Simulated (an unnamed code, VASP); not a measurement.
## Cross-check of HfS2 between VASP and the unnamed code

One calculation is typed for both programs; each brings its own data sets. How far apart do they land? Of the first pair: The structure shown is the start of the unnamed-code relaxation below; VASP solves that cell, so the two are compared at the walk's first step.

Main program and level: unnamed code; plane waves, with VASP 6.6.1 beside it; PBEsol.

## 1. Starting point

It takes space group P-3m1 (No. 164, trigonal). The conventional cell has a = 3.575 Å, b = 3.575 Å, c = 5.917 Å, α = 90.00°, β = 90.00°, γ = 120.00°. Hf has 6 S at 2.52 Å nearest. Nearest to S lie 3 Hf at 2.52 Å. Farther neighbours and most contacts between anions are not listed.

## 2. The unnamed code: relaxation, PBEsol

Unnamed-code runs on norm-conserving files, of PseudoDojo where its log says so.

The two programs are compared at the cell with which this relaxation starts, whose forces are those of its first step.

Input file input.yaml:

```yaml
crystal:
  lattice:
    - [3.5749357439, 0.0, 0.0]
    - [-1.7874678719, 3.0959851711, 0.0]
    - [0.0, 0.0, 5.9174373805]
  atoms:
    - { symbol: Hf, position: [0.0, 0.0, 0.0] }
    - { symbol: S, position: [0.6666666667, 0.3333333333, 0.7567354245] }
    - { symbol: S, position: [0.3333333333, 0.6666666667, 0.2432645755] }
kpoints:
  mp_grid: { grid: [9, 9, 4] }
hamiltonian:
  xc: pbesol
  pseudopotentials: { kind: nc, accuracy: standard }
scf:
  occupations: { method: fixed }
output:
  forces: true
  stress: true
  eigenvalues: true
relax:
  adjacent_minimum: "off"
  f_tol: 0.001
  max_steps: 60
  cell: { stress_tol: 0.01, fix: [volume] }
```

Started as:

```bash
> dft run input.yaml --threads 8 --pin off --max-ram 14336MiB --backend cpu --events-out ev --progress --plain --runs-dir out
```

Numbers of over 12 decimals in the logs are rounded to 6 here.

The program printed:

```text
Engine: dft, aarch64-unknown-linux-gnu
Pseudopotentials: kind: nc
Pseudopotential: Hf, nc, valence charge 12, recommended cutoff 789.130201 eV (normal), Hf.nc.paw (PseudoDojo's, or run here from an input of PseudoDojo's; its table is named by hamiltonian.pseudopotentials.accuracy)
Pseudopotential: S, nc, valence charge 6, recommended cutoff 707.496042 eV (normal), S.nc.paw (PseudoDojo's, or run here from an input of PseudoDojo's; its table is named by hamiltonian.pseudopotentials.accuracy)
Functional definition: PBEsol
  exchange = pbesol_x
  correlation = pbesol_c
Crystal: 3 atoms, lattice volume = 65.494 Å³
Basis set: ecut = 789.130201 eV, 3333 PW (Γ), exchange–correlation on 72×72×120 points (8 copies of the dense FFT grid, shifted against one another)
Bands: 16, of which v1, the nominal top of the filled ones, is band 12 counted from 1 (11 counted from 0)
Symmetry: 12 space group operations
Space group: P-3m1 (ITA 164), of the structure as read, at distance tolerance 4.0e-5 Å
k-points: 43 of 324
Non-local potential: Hf, projectors of the file, l = 0: 2, l = 1: 2, l = 2: 2, l = 3: 2
Non-local potential: S, projectors of the file, l = 0: 2, l = 1: 2, l = 2: 2
Initial density: superposition of atomic densities (chi_scale 0.1, normalization cell, long waves kept (reshape's long-wave potential 0.06 eV rms))
Initial wavefunctions: pseudopotential atomic-orbital guess
Functional: x = pbesol(κ = 0.804, μ = 0.123457), c = pbesol(β = 0.046)
SCF iter   1: F=—  HF=-2139.659079 eV  |F-HF|=—  |Δ(HF+E_count)|=         —  Δρ=4.84e-2  dr2=4.71e0  ethr=3.10e-3  ⟨swp⟩=5.7  Hψ=3784  notcnv=0  defer=72
preconditioner: auto → Resta (q_TF=auto, 2.308 Å⁻¹)  ε∞=6.0  [insulator: Δε(μ)=0.707 eV  Ē_g=8.211 eV  n_scr=22 (ndim 8)  ℏωp=18.4 eV  f_vac=0.002  ε∞_Penn≈6.0]
SCF iter   2: F=—  HF=-2138.723525 eV  |F-HF|=—  |Δ(HF+E_count)|=   9.36e-1  Δρ=2.10e-2  dr2=6.09e-1  ethr=3.10e-3  ⟨swp⟩=3.4  Hψ=1529  notcnv=0  defer=73
SCF iter   3: F=—  HF=-2138.579499 eV  |F-HF|=—  |Δ(HF+E_count)|=   1.44e-1  Δρ=7.29e-3  dr2=5.16e-2  ethr=2.54e-3  ⟨swp⟩=2.1  Hψ=1054  notcnv=0  defer=79
SCF iter   4: F=—  HF=-2138.572355 eV  |F-HF|=—  |Δ(HF+E_count)|=   7.14e-3  Δρ=2.03e-3  dr2=4.36e-3  ethr=2.15e-4  ⟨swp⟩=3.0  Hψ=1170  notcnv=0  defer=83
SCF iter   5: F=—  HF=-2138.573534 eV  |F-HF|=—  |Δ(HF+E_count)|=   1.18e-3  Δρ=5.33e-4  dr2=2.49e-4  ethr=1.82e-5  ⟨swp⟩=2.2  Hψ=1144  notcnv=0  defer=83
SCF iter   6: F=—  HF=-2138.573852 eV  |F-HF|=—  |Δ(HF+E_count)|=   3.17e-4  Δρ=8.35e-5  dr2=4.19e-6  ethr=1.04e-6  ⟨swp⟩=2.3  Hψ=1125  notcnv=0  defer=82
SCF iter   7: F=—  HF=-2138.573817 eV  |F-HF|=—  |Δ(HF+E_count)|=   3.49e-5  Δρ=2.29e-5  dr2=3.83e-7  ethr=1.75e-8  ⟨swp⟩=3.3  Hψ=1497  notcnv=0  defer=80
SCF iter   8: F=-2138.573817 eV  HF=-2138.573817 eV  |F-HF|=7.77e-9  |Δ(HF+E_count)|=   3.58e-7  Δρ=5.26e-6  dr2=1.75e-8  ethr=4.17e-10  ⟨swp⟩=12.9  Hψ=5245  notcnv=0
SCF 1 converged in 8 iterations: F = -2138.573817 eV  dr2 = 1.75e-8
relax step   1: F+E_penalty+E_count = -2138.57381729 eV  Δ(F+E_penalty+E_count) = +0.000e0 eV  max|allowed force component| = 1.930e-1 eV/Å  Δτ_max = 0.0000 Å  P = +1.569 GPa  Ω = 65.494 Å³  fix = [volume]  reactions: volume +1.569 GPa  (8 SCF iters, dr2 threshold 1.00e-7 eV, accepted)
[...]
relax step   2: F+E_penalty+E_count = -2138.57585778 eV  Δ(F+E_penalty+E_count) = -2.040e-3 eV  max|allowed force component| = 1.574e-1 eV/Å  Δτ_max = 0.0316 Å  P = -0.470 GPa  Ω = 65.494 Å³  energy of the carried Pulay correction = +1.204e-18 eV  fix = [volume]  reactions: volume -0.470 GPa  (5 SCF iters, dr2 threshold 3.00e-7 eV, accepted)
[...]
relax step   3: F+E_penalty+E_count = -2138.57785227 eV  Δ(F+E_penalty+E_count) = -1.994e-3 eV  max|allowed force component| = 2.027e-4 eV/Å  Δτ_max = 0.0120 Å  P = +0.231 GPa  Ω = 65.494 Å³  energy of the carried Pulay correction = +1.204e-18 eV  fix = [volume]  reactions: volume +0.231 GPa  (4 SCF iters, dr2 threshold 3.00e-7 eV, accepted)
[...]
relax step   4: F+E_penalty+E_count = -2138.57786370 eV  Δ(F+E_penalty+E_count) = -1.143e-5 eV  max|allowed force component| = 1.856e-4 eV/Å  Δτ_max = 0.0004 Å  P = +0.265 GPa  Ω = 65.494 Å³  energy of the carried Pulay correction = +1.204e-18 eV  fix = [volume]  reactions: volume +0.265 GPa  (4 SCF iters, dr2 threshold 6.37e-9 eV, accepted)
[...]
relax step   5: F+E_penalty+E_count = -2138.57786605 eV  Δ(F+E_penalty+E_count) = -2.349e-6 eV  max|allowed force component| = 1.766e-4 eV/Å  Δτ_max = 0.0000 Å  P = +0.265 GPa  Ω = 65.494 Å³  fix = [volume]  reactions: volume +0.265 GPa  stress off target by 3.30e-5 GPa on what of the cell is left free  SCF on the basis re-selected at this cell (its energy is not comparable with the rows above)  (8 SCF iters)
basis re-selected at this cell: Δ(F+E_penalty+E_count) = -2.349e-6 eV, ΔP = +0.000 GPa vs the last step (what re-selecting the basis moved, of the pressure what is left beyond the Pulay correction that the steps carried, after the strain that the cell walked since its last selection, with what the two solves' SCF thresholds leave and, on support functions, any second-order correction that the steps lacked; it is no measure of the basis error at this ecutwfc). The dense FFT grid was sized anew with the basis: this SCF ran on 36×36×54 points, the steps before it on 36×36×60, so part of this shift can come from that change (see relax.cell in the input reference). [rest of the remark cut]
SCF converged after 8 iterations
Free energy (F): -2138.577866 eV
Harris-Foulkes:  -2138.577866 eV  (|F-HF|=4.55e-13)
Internal energy: -2138.577866 eV  (E = F + TS)
E sigma→0 (E₀):  -2138.577866 eV
Fermi energy:    7.496461 eV
--- Per-component energies (eV) ---
  E_band       = -206.033897
  E_kinetic    = 602.288666
  E_local      = -1473.135536  (includes V_loc(G=0)·N_el)
  E_nonlocal   = 155.436816
  E_hartree    = 461.553796
  E_xc         = -557.131687
  E_vxc        = -413.731437  (∫ρ·V_xc dr)
  E_ewald      = -1327.589922
  E_smearing   = -0.000000  (= −TS)
  E_closure    = 0.000000  (closes the sum)
  Σ components = -2138.577866   (vs F -2138.577866, Δ=0.00e0)
--- Forces (eV/Å), atoms counted from 1 ---
  atom   1  Hf     0.00000000     0.00000000     0.00000000
  atom   2  S     -0.00000000    -0.00000000    -0.00017655
  atom   3  S      0.00000000     0.00000000     0.00017655
  max |Σ_I F_I| component: 2.63e-30 eV/Å
--- Stress (GPa, compression-positive) ---
        0.264511       0.000000       0.000000
        0.000000       0.264511       0.000000
        0.000000       0.000000       0.264561
  P = ⅓ Tr σ = 0.2645 GPa (2.645 kbar)
--- Band table (eV; the first three rows and the last of 43) ---
  k-point 0: bands = [... 8 lower, 4.6805, 7.4550, 7.4550, 7.4797, 9.4277, 9.4277, 9.9844, 12.8997]
  k-point 1: bands = [... 8 lower, 4.7007, 6.5470, 7.3838, 7.3838, 9.4050, 9.4050, 10.2276, 13.1180]
  k-point 2: bands = [... 8 lower, 4.7217, 5.5200, 7.3142, 7.3142, 9.3819, 9.3819, 10.3308, 13.3599]
  k-point 42: bands = [... 8 lower, 3.6659, 5.1894, 5.5980, 5.5980, 10.2835, 10.7771, 10.7771, 13.8205]
--- Relaxed structure (4 steps of the walk, 4 accepted, 1 SCFs on fresh bases) ---
  F+E_penalty+E_count = -2138.57786605 eV   max|allowed force component| = 1.766e-4 eV/Å   (the final SCF, on the basis selected at the relaxed cell)
  cell:  # Å, volume = 65.4939 Å³
    - [3.588078, -2.8973639844218347e-11, 0]
    - [-1.794039, 3.107367, -4.1966501393561863e-19]
    - [0, -8.021167103569066e-19, 5.874168]
  atoms:
    - { symbol: Hf, position: [0, 0, 0] }
    - { symbol: S, position: [0.666667, 0.333333, 0.753477] }
    - { symbol: S, position: [0.333333, 0.666667, 0.246523] }
```

The job ended after 4 s (8 threads of Arm Neoverse V2, shared host; peak memory 0.54 GiB).

The column dr2 measures how far the density is from self-consistency, as an energy; F and HF (Harris–Foulkes) agree once it is small.

## 3. VASP: single point, PBEsol, start cell

The same cell, functional and mesh now go to VASP, with its own data sets.

Lines of VASP's logs that name or quote its potential files are left out.

Input file INCAR:

```
SYSTEM = HfS2
PREC = Accurate
ENCUT = 400
EDIFF = 1E-06
NELM = 120
ISMEAR = 0
SIGMA = 0.01
LREAL = .FALSE.
ALGO = Normal
GGA = PS
NBANDS = 17
LASPH = .TRUE.
LORBIT = 11
LWAVE = .FALSE.
LCHARG = .FALSE.
ISIF = 2
GGA_COMPAT = .FALSE.
EFERMI = MIDGAP
KPAR = 2
```

Input file POSCAR:

```
HfS2
1.0
    3.5749360000      0.0000000000      0.0000000000
   -1.7874680000      3.0959850000      0.0000000000
    0.0000000000      0.0000000000      5.9174370000
Hf S
1 2
Direct
    0.0000000000      0.0000000000      0.0000000000
    0.6666666667      0.3333333333      0.7567353907
    0.3333333333      0.6666666667      0.2432646093
```

Input file KPOINTS:

```
Automatic mesh
0
Gamma
9 9 4
0 0 0
```

The projector-augmented-wave data sets are Hf_pv and S (PBE family, release 64).

Started as:

```bash
> mpirun -np 2 vasp_std
```

The program printed:

```text
[banner, memory and clock lines left out]
running    2 mpi-ranks, on    1 nodes
 distrk:  each k-point on    1 cores,    2 groups
 distr:  one band on    1 cores,    1 groups

 POSCAR found type information on POSCAR HfS
 POSCAR found :  2 types and       3 ions
|                                                                             |
|               ----> ADVICE to this user running VASP <----                  |
|                                                                             |
|     You enforced a specific xc type in the INCAR file but a different       |
|     [... a line on the potential file left out ...]
|     I HOPE YOU KNOW WHAT YOU ARE DOING!                                     |
|                                                                             |

 LDA part: xc-table for (Slater+PW92), standard interpolation
 POSCAR, INCAR and KPOINTS ok, starting setup
 FFT: planning ... GRIDC
 FFT: planning ... GRID_SOFT
 FFT: planning ... GRID
 WAVECAR not read
 entering main loop
       N       E                     dE             d eps       ncg     rms          rms(c)
DAV:   1     0.787865688639E+02    0.78787E+02   -0.95705E+03  1470   0.938E+02
DAV:   2    -0.211235145952E+02   -0.99910E+02   -0.96719E+02  1906   0.218E+02
DAV:   3    -0.255985300286E+02   -0.44750E+01   -0.44598E+01  1997   0.418E+01
DAV:   4    -0.256501124096E+02   -0.51582E-01   -0.51553E-01  1998   0.525E+00
DAV:   5    -0.256511477283E+02   -0.10353E-02   -0.10351E-02  2072   0.686E-01    0.537E+01
DAV:   6    -0.241804318780E+02    0.14707E+01   -0.39278E+00  1692   0.976E+00    0.385E+01
DAV:   7    -0.241281756110E+02    0.52256E-01   -0.16687E+00  1935   0.746E+00    0.330E+00
DAV:   8    -0.240634885029E+02    0.64687E-01   -0.28518E-01  1741   0.311E+00    0.197E+00
DAV:   9    -0.240606926210E+02    0.27959E-02   -0.29781E-02  1912   0.102E+00    0.688E-01
DAV:  10    -0.240607821958E+02   -0.89575E-04   -0.26937E-03  1792   0.283E-01    0.337E-01
DAV:  11    -0.240608279229E+02   -0.45727E-04   -0.23136E-04  1945   0.948E-02    0.243E-01
DAV:  12    -0.240608093083E+02    0.18615E-04   -0.70232E-05  1731   0.459E-02    0.236E-02
DAV:  13    -0.240608111008E+02   -0.17925E-05   -0.54774E-06  1968   0.145E-02    0.549E-03
DAV:  14    -0.240608112481E+02   -0.14725E-06   -0.28800E-07  1127   0.337E-03
   1 F= -.24060811E+02 E0= -.24060811E+02  d E =0.000000E+00
```

From OUTCAR (step 3):

```text
ion  position               nearest neighbor table
   1  0.000  0.000  0.000-   3 2.52   2 2.52   3 2.52   2 2.52   2 2.52   3 2.52
   2  0.667  0.333  0.757-   1 2.52   1 2.52   1 2.52
   3  0.333  0.667  0.243-   1 2.52   1 2.52   1 2.52

  LATTYP: Found a hexagonal cell.
 ALAT       =     3.5749360000
 C/A-ratio  =     1.6552567654

 Subroutine GETGRP returns: Found 12 space group operations
 (whereof 12 operations were pure point group operations)

The static configuration has the point symmetry D_3d.

 Found     43 irreducible k-points:

   k-points           NKPTS =     43   k-points in BZ     NKDIM =     43   number of bands    NBANDS=     17

   dimension x,y,z NGX =    24 NGY =   24 NGZ =   40
   dimension x,y,z NGXF=    48 NGYF=   48 NGZF=   80

   ENCUT  =  400.0 eV  29.40 Ry    5.42 a.u.   5.83  5.83  9.65*2*pi/ulx,y,z

   NELECT =      22.0000    total number of electrons

 k-points in reciprocal lattice and weights: Automatic mesh
   0.00000000  0.00000000  0.00000000       0.003
   0.11111111 -0.00000000  0.00000000       0.019
   0.22222222  0.00000000  0.00000000       0.019
   0.33333333  0.00000000  0.00000000       0.019
   0.44444444  0.00000000  0.00000000       0.019
   0.11111111  0.11111111  0.00000000       0.019
   0.22222222  0.11111111  0.00000000       0.037
   0.33333333  0.11111111  0.00000000       0.037
   0.44444444  0.11111111  0.00000000       0.019
[...]
0.33333333  0.22222222  0.50000000       0.037
   0.33333333  0.33333333  0.50000000       0.006

 average (electrostatic) potential at core
       1 -38.6031       2 -87.1496       3 -87.1496

 E-fermi :   3.8453

 k-point     1 :       0.0000    0.0000    0.0000
  band No.  band energies     occupation
    ...
      7       0.5537      2.00000
      8       0.5537      2.00000
      9       3.3131      2.00000
     10       3.3631      2.00000
     11       3.3631      2.00000
     12       5.3246      0.00000
     13       5.3246      0.00000
     14       5.8957      0.00000
     15       8.9189      0.00000
     16       8.9189      0.00000
    ...

 k-point     2 :       0.1111   -0.0000    0.0000
  band No.  band energies     occupation
    ...
      7       0.3562      2.00000
      8       0.6336      2.00000
      9       2.4431      2.00000
     10       2.9943      2.00000
     11       3.3586      2.00000
     12       5.3213      0.00000
     13       5.7661      0.00000
     14       6.1339      0.00000
     15       8.4522      0.00000
     16       8.8964      0.00000
    ...

 k-point     3 :       0.2222    0.0000    0.0000
  band No.  band energies     occupation
    ...
      7       0.0563      2.00000
      8       0.8006      2.00000
      9       0.9288      2.00000
     10       2.4463      2.00000
     11       3.0507      2.00000
     12       5.0001      0.00000
     13       6.4786      0.00000
     14       6.6735      0.00000
     15       8.7624      0.00000
     16       9.0712      0.00000
    ...

  Total        0.5255075      0.5255073      0.4935751      0.0000000      0.0000000      0.0000000
  in kB       12.8554922     12.8554889     12.0743305      0.0000000      0.0000000      0.0000000
  external PRESSURE =      12.5951038 kB  Pullay stress =       0.0000000 kB

  energy-cutoff  :      400.00
  volume of cell :       65.49
      direct lattice vectors                 reciprocal lattice vectors
     3.574936000  0.000000000  0.000000000     0.279725287  0.161499490  0.000000000
    -1.787468000  3.095985000  0.000000000     0.000000000  0.322998981  0.000000000
     0.000000000  0.000000000  5.917437000     0.000000000  0.000000000  0.168992082

 POSITION                                       TOTAL-FORCE (eV/Angst)
 -----------------------------------------------------------------------------------
      0.00000      0.00000      0.00000         0.000000      0.000000      0.000000
      1.78747      1.03199      4.47793        -0.000000     -0.000000     -0.171935
     -0.00000      2.06399      1.43950         0.000000      0.000000      0.171935
 -----------------------------------------------------------------------------------
    total drift:                               -0.000000      0.000000     -0.000000

  FREE ENERGIE OF THE ION-ELECTRON SYSTEM (eV)
  ---------------------------------------------------
  free  energy   TOTEN  =       -24.0608112481 eV

  energy  without entropy=      -24.0608112481  energy(sigma->0) =      -24.06081125

 total charge
# of ion       s       p       d       tot
------------------------------------------
    1        0.319   6.565   1.507   8.391
    2        1.337   2.416   0.000   3.753
    3        1.337   2.416   0.000   3.753
--------------------------------------------------
tot          2.993  11.396   1.507  15.896

[... 3 further parts left out ...]
```

The run ends at a pressure of 1.26 GPa, with forces up to 0.17 eV/Å.

## 4. Comparison

Known differences besides the potentials themselves: fixed occupations in the unnamed code, narrow Gaussian smearing in VASP; the data sets hold 24 valence electrons in the unnamed code (on norm-conserving files, of PseudoDojo where its log says so) and 22 in VASP; the cutoff is 789.13 eV in the unnamed code and 400 eV in VASP. Total energies have different zeros and are not compared.

Forces (eV/Å; atoms numbered as in POSCAR):

```tsv
atom	unnamed code x, y, z	VASP x, y, z
Hf1	0.000, 0.000, 0.000	0.000, 0.000, 0.000
S2	0.000, 0.000, -0.193	0.000, 0.000, -0.172
S3	0.000, 0.000, 0.193	0.000, 0.000, 0.172
```

The forces differ by 10.0 meV/Å r.m.s., which is 12.3 % of the r.m.s. force of 0.081 eV/Å (both taken over all components).

## 5. The unnamed code: zone-centre phonons, PBEsol, pair 2

Second derivatives magnify differences that forces hide, and they need a tight electronic threshold.

The cell is taken from a series of runs on this material, whose earlier steps may have relaxed, scaled, displaced or heated it; both programs get it as it stands.

input.yaml, the sections that differ from step 2:

```yaml
crystal:
  lattice:
    - [3.5880781494, 0.0, 0.0]
    - [-1.7940390747, 3.1073668281, 0.0]
    - [0.0, 0.0, 5.8741680137]
  atoms:
    - { symbol: Hf, position: [0.0, 0.0, 0.0] }
    - { symbol: S, position: [0.6666666667, 0.3333333333, 0.7534774936] }
    - { symbol: S, position: [0.3333333333, 0.6666666667, 0.2465225064] }
output:
  eigenvalues: true
phonons:
  method: dfpt
  dielectric: true
  rigid_motions: translations
# kpoints, hamiltonian, scf: as in step 2
# relax: removed
```

Started as:

```bash
> dft run input.yaml --threads 8 --pin off --max-ram 14336MiB --backend cpu --events-out ev --progress --plain --runs-dir out
```

The program printed:

```text
[...]
Crystal: 3 atoms, lattice volume = 65.494 Å³
Basis set: ecut = 789.130201 eV, 3309 PW (Γ), exchange–correlation on 72×72×108 points (8 copies of the dense FFT grid, shifted against one another)
Bands: 16, of which v1, the nominal top of the filled ones, is band 12 counted from 1 (11 counted from 0)
Symmetry: 12 space group operations
k-points: 95 of 324 (irreducible under 2 space group operations, time reversal used)
[...]
optical modes at Γ + LO–TO along q̂ = [1.0000, 0.0000, 0.0000]:
      ω (cm⁻¹)  modes    IR ((D/Å)²/amu)
[...]
optical modes at Γ + LO–TO along q̂ = [0.0000, 1.0000, 0.0000]:
      ω (cm⁻¹)  modes    IR ((D/Å)²/amu)
[...]
optical modes at Γ + LO–TO along q̂ = [0.0000, 0.0000, 1.0000]:
      ω (cm⁻¹)  modes    IR ((D/Å)²/amu)
        151.40      2            44.5292
        257.94      2             0.0000
        322.46      1             1.7841
        325.55      1             0.0000
[key lines of the parts left out:]
SCF converged after 10 iterations
Free energy (F): -2138.577866 eV
Fermi energy:    7.496460 eV
```

Elapsed: 40 s, on 8 threads of Arm Neoverse V2, shared host; peak memory 1.5 GiB.

(Part 1 of 2 ends here.)

[Lines on the potential files, build, host, timing and source positions are cut from VASP's logs without a mark.]

[Logs are printed without paths, hosts, clocks, repeated set-up lines and the standing remarks that a program may print on its own settings, such as how far it seeks lower states.]

[Hosts, paths, dates, database ids (printed as entryN), source tags and the programs' standing remarks are cut or masked in the printed files.]

[VASP runs that did not converge can be left out without a line of their own.]
